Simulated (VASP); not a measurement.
# Shielding tensors and field gradients of SrHfO3, part 6 of 6

Wanted: the shieldings and field gradients at the nuclei of SrHfO3. The cell has space group P4mm, a computed entry that need not be the common form of this compound. The start is a computed cell from the Materials Project.

VASP 6.6.1, plane waves and PAW; the level of theory is named at each step.

So far. Step 2 (Ground state): The cell has a gap of 3.58 eV on this mesh and a pressure of -7.8 GPa, which holds the misfit of the given cell and coordinates with this functional, and any error of cutoff, mesh and data sets. Spin-orbit coupling is left out, which can shift or reorder these edges. Forces of up to 0.082 eV/Å remain in these settings, with PBE data sets under LDA. Step 4 (Cell stretched): Against the first shielding run the largest change is +53.8 ppm, on Hf1.

## Step 5: Atoms moved (continued)

Level of this step: chemical shifts by linear response (GIPAW), LDA; plane waves and PAW (Hf_sv_GW, Sr_sv, O) (VASP).

Parts of OUTCAR (step 5):

```text
   k-points           NKPTS =    112   k-points in BZ     NKDIM =    112   number of bands    NBANDS=     26

   NELECT =      40.0000    total number of electrons

  Total       -3.2231520     -2.6570154     -1.5603751      0.2737466     -0.0496185      0.1446194
  in kB      -72.7245656    -59.9507226    -35.2070276      6.1765951     -1.1195503      3.2630744
  external PRESSURE =     -55.9607720 kB  Pullay stress =       0.0000000 kB

 POSITION                                       TOTAL-FORCE (eV/Angst)
 -----------------------------------------------------------------------------------
      4.08964      0.07033      0.12009         0.148725     -1.333372     -2.175854
      1.86431      2.02241      2.07234         0.216822      0.103746      0.692347
      4.11399      0.02603      2.05530         0.413135     -0.150581      0.701157
      4.11277      2.02306      4.01657         0.431594      1.593788      0.390094
      2.09779      0.06221      4.02410        -1.210276     -0.213581      0.392256
 -----------------------------------------------------------------------------------
    total drift:                                0.000248     -0.000419      0.000867

 Electric field gradients after diagonalization (V/A^2)
 (convention: |V_zz| > |V_xx| > |V_yy|)
----------------------------------------------------------------------
 ion       V_xx      V_yy      V_zz     asymmetry (V_yy - V_xx)/ V_zz
----------------------------------------------------------------------
   1      58.877    27.965   -86.842       0.356
   2       4.752     0.251    -5.003       0.900
   3      14.959    13.156   -28.115       0.064
   4       8.468     6.171   -14.639       0.157
   5       7.804     5.286   -13.089       0.192
----------------------------------------------------------------------

  ORBITAL MAGNETIC SUSCEPTIBILITY, excluding core contribution
 -------------------------------------------------------------
  Approximate magnetic susceptibility, pGv (10^-6 cm^3/mole)
     1        -38.988319         -0.065395         -0.125361
     2         -0.046035        -38.937977          0.106936
     3         -0.091259          0.142098        -40.338879
 -------------------------------------------------------------
  Approximate magnetic susceptibility, vGv (10^-6 cm^3/mole)
     1        -38.465332         -0.036703         -0.084437
     2         -0.038845        -38.408652          0.016870
     3         -0.085779          0.014312        -40.126687

  BDIR labels direction of applied magnetic field (i.e. B0)
  For BDIR==1, B0 along x-axis, etc.
  Induced field listed along cartesian directions for each BDIR
 ------------------------------------------------------------------------------------------
                 EXCLUDING G=0 CONTRIBUTION              INCLUDING G=0 CONTRIBUTION
 ------------------------------------------------------------------------------------------
  ion  BDIR            X           Y           Z                X           Y           Z
          (   iso_shield        span        skew ) (   iso_shield        span        skew )
 ------------------------------------------------------------------------------------------
    1     1    3888.8945      5.9599     67.1978        3899.7337      5.9727     67.2224
          2      -0.5231   3901.4705    -76.0521          -0.5141   3912.2998    -76.0730
          3      49.6842    -59.7470   4234.9611          49.7021    -59.7748   4246.0650
          (    4008.4420    387.2088      0.8522 ) (    4019.3662    387.4852      0.8522 )

    2     1    2934.0515     -1.8919     -7.6716        2944.8907     -1.8790     -7.6471
          2       3.0158   2940.0595      1.8990           3.0248   2950.8888      1.8780
          3      -1.7615      8.8628   2948.1329          -1.7436      8.8349   2959.2367
          (    2940.7479     19.7805      0.3334 ) (    2951.6721     19.9164      0.3396 )

    3     1    -217.1537      2.8418     -2.2889        -206.3144      2.8546     -2.2643
          2      -1.5382   -219.0223     -8.4057          -1.5292   -208.1929     -8.4266
          3       7.5035     -4.7890     81.8736           7.5214     -4.8168     92.9774
          (    -118.1008    301.4340      0.9838 ) (    -107.1766    301.7164      0.9837 )

    4     1    -157.5754     -2.7554     -2.5152        -146.7362     -2.7425     -2.4906
          2       3.1059     49.3729    -13.5634           3.1149     60.2023    -13.5844
          3      -8.6059    -14.5850   -194.2824          -8.5880    -14.6129   -183.1786
          (    -100.8283    246.0784      0.6821 ) (     -89.9042    245.8105      0.6839 )

    5     1      54.4537     -0.8283      8.9827          65.2929     -0.8155      9.0073
          2      -1.0156   -145.4943     15.5792          -1.0066   -134.6650     15.5583
          3      12.8284     10.0168   -183.9788          12.8463      9.9890   -172.8750
          (     -91.6732    243.2705      0.6163 ) (     -80.7490    243.0197      0.6180 )
 ------------------------------------------------------------------------------------------

[... 5 parts as in an earlier step ...]

[... 6 further parts left out ...]
```

Numbers from this step:

```yaml
free_energy_toten: -49.44 eV
fermi_energy: 3.328 eV
pressure: -5.596 GPa
gap_on_the_k_mesh: 3.753 eV
least_direct_gap_on_the_k_mesh: 4.193 eV
```

Valence and core; the G = 0 term is that of a spherical sample. NMR shielding, by row:

```
atom  isotropic shielding (ppm)  span (ppm)    skew  isotropic shielding without the G = 0 term (ppm)
 Hf1                       4019       387.5  0.8522                                              4008
 Sr2                       2952       19.92  0.3396                                              2941
  O3                     -107.2       301.7  0.9837                                            -118.1
  O4                      -89.9       245.8  0.6839                                            -100.8
  O5                     -80.75         243   0.618                                            -91.67
```

Ordered as |Vzz| ≥ |Vxx| ≥ |Vyy|, the program's way. Electric field gradients, by row:

```
atom  Vxx (V/Å²)  Vyy (V/Å²)  Vzz (V/Å²)  asymmetry
 Hf1       58.88       27.96      -86.84      0.356
 Sr2       4.752       0.251      -5.003        0.9
  O3       14.96       13.16      -28.11      0.064
  O4       8.468       6.171      -14.64      0.157
  O5       7.804       5.286      -13.09      0.192
```

Against the first shielding run the largest change is -77.9 ppm, on Hf1.

## Step 6: Summary of results

```
Hf, isotropic shielding : 4097.2 ppm
Sr, isotropic shielding : 2962.4 ppm
O, isotropic shielding  : -92.8, -90.6 ppm
```

What this shows: At LDA, in the first shielding run, the isotropic shieldings are Hf 4097.2 ppm; Sr 2962.4 ppm; O -92.8, -90.6 ppm. In the first shielding run the widest tensor is that of O3, with a span (largest less smallest principal value) of 248 ppm. The largest field gradient of that run is Vzz = -18.7 V/Å² at O3. Shifts were not obtained, since a shift is the shielding of a reference compound, computed alike, less these values; differences between sites of one element need no reference, and the more shielded site has the lower shift. The G = 0 term is the part set by the sample's shape, taken here for a sphere. Spin-orbit effects on the shifts of and near heavy atoms are left out. No finer mesh was run, so convergence in it isn't shown. VASP's guide advises NLSPLINE for shieldings, which this input doesn't set; the effect wasn't tested. The cell has space group P4mm, a computed entry that need not be the common form of this compound. The given cell is kept, although it stands at -7.9 GPa at LDA and ENCUT = 560 eV, which holds the mismatch of the given cell with this functional, any error of the entry itself and any basis-set error. The atoms weren't relaxed and carry forces of up to 0.083 eV/Å at LDA in the first shielding run, so the numbers belong to the given coordinates, and a relaxation would change them.

Measured cost of this study's runs, whether or not they are used above (VASP, LDA, SrHfO3, 5 atoms, k-mesh 6×6×6), all on 2 MPI ranks of Intel Xeon 6975P-C (Granite Rapids), shared host:

| run | cutoff | runs | wall time |
| --- | --- | --- | --- |
| SCF | 520 eV | 1 | 13 s |
| NMR shieldings and field gradients | 560 eV | 3 | 4.7 to 14 min each |

[Lines on the potential files, build, host, timing and source positions are cut from VASP's logs without a mark.]

[Logs are printed without paths, hosts, clocks, repeated set-up lines and the standing remarks that a program may print on its own settings, such as how far it seeks lower states.]

[Hosts, paths, dates, database ids (printed as entryN), source tags and the programs' standing remarks are cut or masked in the printed files.]
